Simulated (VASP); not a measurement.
# ScPt3 (Pm-3m) in VASP: further runs

Runs on ScPt3. Level: r2SCAN. Tasks: single point.

All numbers are computed with VASP 6.6.1; they aren't measurements. Logs are shortened: lines on timing, memory, paths and dates and some standing lists are left out, and cuts for length are marked.

### Step 1. The cell of the first run

It takes space group Pm-3m (No. 221, cubic). Conventional cell: a = 3.899 Å, b = 3.899 Å, c = 3.899 Å, α = 90.00°, β = 90.00°, γ = 90.00°. Within 3.6 Å of Sc (site symmetry m-3m) lie 12 Pt at 2.76 Å. Pt (site symmetry 4/mmm) has 4 Sc at 2.76 Å and 8 Pt at 2.76 Å within 3.6 Å.

### Step 2. Single point, r2SCAN

File POSCAR:

```
ScPt3
1.0
    3.8986119600      0.0000000000      0.0000000000
    0.0000000000      3.8986119600      0.0000000000
    0.0000000000      0.0000000000      3.8986119600
Sc Pt
1 3
Direct
    0.0000000000      0.0000000000      0.0000000000
    0.0000000000      0.5000000000      0.5000000000
    0.5000000000      0.0000000000      0.5000000000
    0.5000000000      0.5000000000      0.0000000000
```

File INCAR.step1:

```
SYSTEM = ScPt3
PREC     = Accurate       ! precision mode
ENCUT    = 520            ! plane-wave cutoff, eV
ISMEAR   = -1             ! smearing method
SIGMA    = 0.1            ! smearing width, eV
LREAL    = .FALSE.        ! projectors in reciprocal space
LASPH    = .TRUE.         ! aspherical terms in the spheres
NELM     = 100            ! most SCF steps
NBANDS   = 28             ! bands
GGA      = PE             ! functional
ALGO     = Normal         ! electronic algorithm
EDIFF    = 1E-4           ! SCF threshold, eV
LWAVE    = .TRUE.         ! write WAVECAR
LCHARG   = .FALSE.        ! write CHGCAR
```

File INCAR.step2:

```
SYSTEM = ScPt3
PREC     = Accurate       ! precision mode
ENCUT    = 520            ! plane-wave cutoff, eV
EDIFF    = 1E-6           ! SCF threshold, eV
ISMEAR   = -1             ! smearing method
SIGMA    = 0.1            ! smearing width, eV
LREAL    = .FALSE.        ! projectors in reciprocal space
LASPH    = .TRUE.         ! aspherical terms in the spheres
NELM     = 100            ! most SCF steps
ALGO     = Normal         ! electronic algorithm
ISIF     = 2              ! what is computed and relaxed
LWAVE    = .FALSE.        ! write WAVECAR
LCHARG   = .FALSE.        ! write CHGCAR
METAGGA  = R2SCAN         ! meta-GGA
LMIXTAU  = .TRUE.       
NBANDS   = 28             ! bands
ISTART   = 1
```

File KPOINTS:

```
regular mesh
0
G
  9 9 9
  0 0 0
```

Potentials or basis: VASP PAW PBE potentials, release 64 (Sc_sv, Pt).

Launch:

```sh
$ cat potpaw_PBE.64/Sc_sv/POTCAR potpaw_PBE.64/Pt/POTCAR > POTCAR
$ cp INCAR.step1 INCAR
$ mpirun -np 1 vasp_std > vasp.out
$ cp INCAR.step2 INCAR
$ mpirun -np 1 vasp_std > vasp.out
```

OUTCAR:

```text
SYSTEM = ScPt3
   PREC = Accurate
   ENCUT = 520
   EDIFF = 1E-6
   ISMEAR = -1
   LREAL = .FALSE.
   LASPH = .TRUE.
   NELM = 100
   ISIF = 2
   METAGGA = R2SCAN
   ISTART = 1

 ion  position               nearest neighbor table
   1  0.000  0.000  0.000-   2 2.76   3 2.76   4 2.76   2 2.76   3 2.76   2 2.76   4 2.76   2 2.76
                             3 2.76   4 2.76   3 2.76   4 2.76
   2  0.000  0.500  0.500-   1 2.76   3 2.76   4 2.76   1 2.76   4 2.76   1 2.76   3 2.76   1 2.76
                             3 2.76   4 2.76   4 2.76   3 2.76
   3  0.500  0.000  0.500-   1 2.76   2 2.76   4 2.76   1 2.76   4 2.76   2 2.76   4 2.76   4 2.76
                             1 2.76   2 2.76   1 2.76   2 2.76
   4  0.500  0.500  0.000-   1 2.76   2 2.76   3 2.76   2 2.76   3 2.76   1 2.76   3 2.76   3 2.76
                             1 2.76   2 2.76   2 2.76   1 2.76

  LATTYP: Found a simple cubic cell.
 ALAT       =     3.8986119600

  Lattice vectors:

 A1 = (   3.8986119600,   0.0000000000,   0.0000000000)
 A2 = (   0.0000000000,   3.8986119600,   0.0000000000)
 A3 = (   0.0000000000,   0.0000000000,   3.8986119600)

Analysis of symmetry for initial positions (statically):
=====================================================================
 Subroutine PRICEL returns:
 Original cell was already a primitive cell.

 Routine SETGRP: Setting up the symmetry group for a
 simple cubic supercell.

 Subroutine GETGRP returns: Found 48 space group operations
 (whereof 48 operations were pure point group operations)
 out of a pool of 48 trial point group operations.

The static configuration has the point symmetry O_h .

Analysis of symmetry for dynamics (positions and initial velocities):
=====================================================================
 Subroutine PRICEL returns:
 Original cell was already a primitive cell.

 Routine SETGRP: Setting up the symmetry group for a
 simple cubic supercell.

 Subroutine GETGRP returns: Found 48 space group operations
 (whereof 48 operations were pure point group operations)
 out of a pool of 48 trial point group operations.

The dynamic configuration has the point symmetry O_h .

 Subroutine INISYM returns: Found 48 space group operations
 (whereof 48 operations are pure point group operations),
 and found     1 'primitive' translations

----------------------------------------------------------------------------------------

                                     Primitive cell

  volume of cell :      59.2557

  direct lattice vectors                    reciprocal lattice vectors
     3.898611960  0.000000000  0.000000000     0.256501547  0.000000000  0.000000000
     0.000000000  3.898611960  0.000000000     0.000000000  0.256501547  0.000000000
     0.000000000  0.000000000  3.898611960     0.000000000  0.000000000  0.256501547

  length of vectors
     3.898611960  3.898611960  3.898611960     0.256501547  0.256501547  0.256501547

  position of ions in fractional coordinates (direct lattice)
     0.000000000  0.000000000  0.000000000
     0.000000000  0.500000000  0.500000000
     0.500000000  0.000000000  0.500000000
     0.500000000  0.500000000  0.000000000

  ion indices of the primitive-cell ions
   primitive index   ion index
                 1           1
                 2           2
                 3           3
                 4           4

----------------------------------------------------------------------------------------

 KPOINTS: regular mesh

Automatic generation of k-mesh.
 Grid dimensions read from file:
 generate k-points for:    9    9    9

 Generating k-lattice:

  Cartesian coordinates                     Fractional coordinates (reciprocal lattice)
     0.028500172  0.000000000  0.000000000     0.111111111  0.000000000  0.000000000
     0.000000000  0.028500172  0.000000000     0.000000000  0.111111111  0.000000000
     0.000000000  0.000000000  0.028500172     0.000000000  0.000000000  0.111111111

  Length of vectors
     0.028500172  0.028500172  0.028500172

  Shift w.r.t. Gamma in fractional coordinates (k-lattice)
     0.000000000  0.000000000  0.000000000

 Subroutine IBZKPT returns following result:
 ===========================================

 Found     35 irreducible k-points:

 Following reciprocal coordinates:
            Coordinates               Weight
  0.000000  0.000000  0.000000      1.000000
  0.111111  0.000000  0.000000      6.000000
  0.222222  0.000000  0.000000      6.000000
  0.333333  0.000000  0.000000      6.000000
  0.444444  0.000000  0.000000      6.000000
  0.111111  0.111111  0.000000     12.000000
[... 16 lines left out ...]
  0.333333  0.333333  0.111111     24.000000
  0.444444  0.333333  0.111111     48.000000
 [... further k-points ...]
   k-points           NKPTS =     35   k-points in BZ     NKDIM =     35   number of bands    NBANDS=     28
   number of dos      NEDOS =    301   number of ions     NIONS =      4
   total plane-waves  NPLWV =  27000
   dimension x,y,z NGX =    30 NGY =   30 NGZ =   30
   dimension x,y,z NGXF=    60 NGYF=   60 NGZF=   60
   ions per type =               1   3
   NGX,Y,Z   is equivalent  to a cutoff of  12.79, 12.79, 12.79 a.u.
   NGXF,Y,Z  is equivalent  to a cutoff of  25.59, 25.59, 25.59 a.u.
 SYSTEM =  ScPt3
   PREC   = accura    normal or accurate (medium, high low for compatibility)
   ISTART =      1    job   : 0-new  1-cont  2-samecut
   ICHARG =      0    charge: 1-file 2-atom 10-const
   ISPIN  =      1    spin polarized calculation?
   LNONCOLLINEAR =      F non collinear calculations
   LSORBIT =      F    spin-orbit coupling
   LASPH  =      T    aspherical Exc in radial PAW
   ENCUT  =  520.0 eV  38.22 Ry    6.18 a.u.   7.25  7.25  7.25*2*pi/ulx,y,z
   NELM   =    100;   NELMIN=  2; NELMDL=  0     # of ELM steps
   EDIFF  = 0.1E-05   stopping-criterion for ELM
   LREAL  =      F    real-space projection
   EDIFFG = 0.1E-04   stopping-criterion for IOM
   NSW    =      0    number of steps for IOM
   IBRION =     -1    ionic relax: 0-MD 1-quasi-New 2-CG
   NFREE  =      0    steps in history (QN), initial steepest desc. (CG)
   ISIF   =      2    stress and relaxation
   ISYM   =      2    0-nonsym 1-usesym 2-fastsym
   POTIM  = 0.5000    time-step for ionic-motion
   TEBEG  =    0.0;   TEEND  =   0.0 temperature during run
   PSTRESS=    0.0 pullay stress
   NELECT =      41.0000    total number of electrons
   NUPDOWN=      -1.0000    fix difference up-down
   EMIN   =  10.00;   EMAX   =-10.00  energy-range for DOS
   EFERMI =   0.00;   METHOD = LEGACY
   ISMEAR =    -1;   SIGMA  =   0.10  broadening in eV -4-tet -1-fermi 0-gaus
   EFERMI_NEDOS =   21; number of points for ismear=-14 and -15
   IALGO  =     38    algorithm
   IMIX   =      4    mixing-type and parameters
     AMIX     =   0.40;   BMIX     =  1.00
     AMIX_MAG =   1.60;   BMIX_MAG =  1.00
  volume/ion in A,a.u.               =      14.81        99.97
  Fermi-wavevector in a.u.,A,eV,Ry     =   1.447970  2.736266 28.526191  2.096616
  Thomas-Fermi vector in A             =   2.565864
   LORBIT       =      0    0 simple, 1 ext, 2 COOP (PROOUT), +10 PAW based schemes
   METAGGA = R2SCAN    functional components
   LHFCALC =     F    Hartree Fock is set to
   AEXX    =    0.0000 exact exchange contribution
   IVDW    =     0    specifies the selected vdW correction
   LEPSILON=     F    determine dielectric tensor
   LRPA    =     F    only Hartree local field effects (RPA)
 non-spin polarized calculation
  energy-cutoff  :      520.00
  volume of cell :       59.26
 maximum number of plane-waves:      1608
 NGX is ok and might be reduce to    30
   NGX = 15   NGY = 15   NGZ = 15

 number of electron      40.9999994 magnetization

 Free energy of the ion-electron system (eV)
  ---------------------------------------------------
  ext. energy  EPLUGINS =         0.00000000
  ---------------------------------------------------
  free energy    TOTEN  =      -170.19862902 eV

  energy without entropy =     -170.12461474  energy(sigma->0) =     -170.16162188

 E-fermi :  10.3729     XC(G=0): -14.3551

 val. band max:       10.3659645852   @ k =   0.4444   0.1111   0.1111
 cond. band min:      10.4095637884   @ k =   0.3333   0.2222   0.2222
 fundamental gap:      0.0435992032
 Fermi energy:        10.3728518327

 k-point     1 :       0.0000    0.0000    0.0000
  band No.  band energies     occupation
      1     -40.6798      2.00000
      2     -18.3948      2.00000
      3     -18.3948      2.00000
      4     -18.3948      2.00000
      5       0.4607      2.00000
      6       3.3069      2.00000
[... 20 lines left out ...]
     27      15.2092      0.00000
     28      15.2092      0.00000

 k-point     2 :       0.1111    0.0000    0.0000
  band No.  band energies     occupation
      1     -40.6793      2.00000
      2     -18.4037      2.00000
      3     -18.3962      2.00000
      4     -18.3962      2.00000
      5       0.6356      2.00000
      6       3.4163      2.00000
[... 20 lines left out ...]
     27      15.4780      0.00000
     28      15.4780      0.00000

 k-point     3 :       0.2222    0.0000    0.0000
  band No.  band energies     occupation
      1     -40.6778      2.00000
      2     -18.4260      2.00000
      3     -18.3998      2.00000
      4     -18.3998      2.00000
      5       1.1391      2.00000
      6       3.7158      2.00000
[... 20 lines left out ...]
     27      16.4921      0.00000
     28      16.4921      0.00000

 k-point     4 :       0.3333    0.0000    0.0000
  band No.  band energies     occupation
      1     -40.6761      2.00000
      2     -18.4513      2.00000
      3     -18.4038      2.00000
      4     -18.4038      2.00000
      5       1.8872      2.00000
      6       4.0246      2.00000
[... 578 lines left out ...]
     27      16.6733      0.00000
     28      17.5810      0.00000

 k-point    23 :       0.3333    0.3333    0.1111
  band No.  band energies     occupation
      1     -40.6739      2.00000
      2     -18.4471      2.00000
      3     -18.4341      2.00000
      4     -18.4139      2.00000
      5       2.9932      2.00000
      6       4.5780      2.00000
[... 20 lines left out ...]
     27      15.9762      0.00000
     28      16.9928      0.00000

 k-point    24 :       0.4444    0.3333    0.1111
  band No.  band energies     occupation
      1     -40.6734      2.00000
      2     -18.4508      2.00000
      3     -18.4375      2.00000
      4     -18.4157      2.00000
      5       3.5263      2.00000
      6       4.3227      2.00000
[... 20 lines left out ...]
     27      16.1091      0.00000
     28      16.5299      0.00000

 [... further k-points ...]

------------------------ aborting loop because EDIFF is reached ----------------------------------------

  FORCE on cell =-STRESS in cart. coord.  units (eV):
  Direction    XX          YY          ZZ          XY          YZ          ZX
  --------------------------------------------------------------------------------------
  -------------------------------------------------------------------------------------
  Total        6.2124442      6.2124442      6.2124442     -0.0000000      0.0000000     -0.0000000
  in kB      167.9743808    167.9743808    167.9743808     -0.0000000      0.0000000     -0.0000000
  external PRESSURE =     167.9743808 kB  Pullay stress =       0.0000000 kB

 VOLUME and BASIS-vectors are now :
 -----------------------------------------------------------------------------
  energy-cutoff  :      520.00
  volume of cell :       59.26
      direct lattice vectors                 reciprocal lattice vectors
     3.898611960  0.000000000  0.000000000     0.256501547  0.000000000  0.000000000
     0.000000000  3.898611960  0.000000000     0.000000000  0.256501547  0.000000000
     0.000000000  0.000000000  3.898611960     0.000000000  0.000000000  0.256501547

 POSITION                                       TOTAL-FORCE (eV/Angst)
 -----------------------------------------------------------------------------------
      0.00000      0.00000      0.00000         0.000000      0.000000      0.000000
      0.00000      1.94931      1.94931         0.000000      0.000000      0.000000
      1.94931      0.00000      1.94931         0.000000      0.000000      0.000000
      1.94931      1.94931      0.00000         0.000000      0.000000      0.000000
 -----------------------------------------------------------------------------------
    total drift:                                0.000000      0.000000     -0.000000

  FREE ENERGIE OF THE ION-ELECTRON SYSTEM (eV)
  ---------------------------------------------------
  free  energy   TOTEN  =      -170.1986290180 eV

  energy  without entropy=     -170.1246147405  energy(sigma->0) =     -170.16162188
```

It took 3.6 min on 1 thread of Intel Xeon Platinum 8259CL at 2.50GHz (Skylake/Cascade Lake), shared host; peak memory 0.2 GiB.

Results:

| Quantity | Value |
| --- | --- |
| Free energy | -170.1986 eV |
| Pressure | 16.8 GPa |
| Band gap on the k mesh | zero (an odd number of electrons rules out a gap without spin polarisation) |

Caveat: the cell stands under pressure; the PAW data sets were made with another functional, which shifts forces and pressure a little; spin-orbit coupling is left out, which moves the levels of the heavy elements.

### Step 3. Single point, r2SCAN

This run uses another cell than the first one, of 15.13 Å³/atom.

File POSCAR:

```
ScPt3
1.0
    3.9260678800      0.0000000000      0.0000000000
    0.0000000000      3.9260678800      0.0000000000
    0.0000000000      0.0000000000      3.9260678800
Sc Pt
1 3
Direct
    0.0000000000      0.0000000000      0.0000000000
    0.0000000000      0.5000000000      0.5000000000
    0.5000000000      0.0000000000      0.5000000000
    0.5000000000      0.5000000000      0.0000000000
```

File INCAR.step1:

```
SYSTEM = ScPt3
PREC = Accurate
ENCUT = 520
ISMEAR = -1
SIGMA = 0.1
LREAL = .False.
LASPH = .True.
NELM = 80
NBANDS = 28
GGA = PE
ALGO = Normal
EDIFF = 1E-4
LWAVE = .True.
LCHARG = .False.
```

File INCAR.step2:

```
SYSTEM = ScPt3
PREC = Accurate
ENCUT = 520
EDIFF = 1E-7
ISMEAR = -1
SIGMA = 0.1
LREAL = .False.
LASPH = .True.
NELM = 80
ALGO = Normal
ISIF = 2
LWAVE = .False.
LCHARG = .False.
METAGGA = R2SCAN
LMIXTAU = .True.
NBANDS = 28
ISTART = 1
```

File KPOINTS:

```
regular mesh
0
Gamma
  9 9 9
  0 0 0
```

Potentials or basis: VASP PAW PBE potentials, release 64 (Sc_sv, Pt).

Launch:

```sh
$ cat potpaw_PBE.64/Sc_sv/POTCAR potpaw_PBE.64/Pt/POTCAR > POTCAR
$ cp INCAR.step1 INCAR
$ mpirun -np 1 vasp_std > vasp.out
$ cp INCAR.step2 INCAR
$ mpirun -np 1 vasp_std > vasp.out
```

It took 3.6 min on 1 thread of Intel Xeon Platinum 8259CL at 2.50GHz (Skylake/Cascade Lake), shared host; peak memory 0.2 GiB.

It converged, with:

```yaml
Free_energy: -170.3074 eV
Pressure: 10.8 GPa
Band_gap_on_the_k_mesh: zero (an odd number of electrons rules out a gap without spin polarisation)
```

Levels at points of the mesh, in eV from the Fermi level:
| k point | band 17 | band 18 | band 19 | band 20 | band 21 | band 22 | band 23 | band 24 |
| --- | --- | --- | --- | --- | --- | --- | --- | --- |
| (0.00, 0.00, 0.00) | -0.05 | 0.54 | 0.54 | 0.54 | 2.54 | 2.54 | 2.54 | 3.62 |

Caveat: the cell stands under pressure; the PAW data sets were made with another functional, which shifts forces and pressure a little; spin-orbit coupling is left out, which moves the levels of the heavy elements.
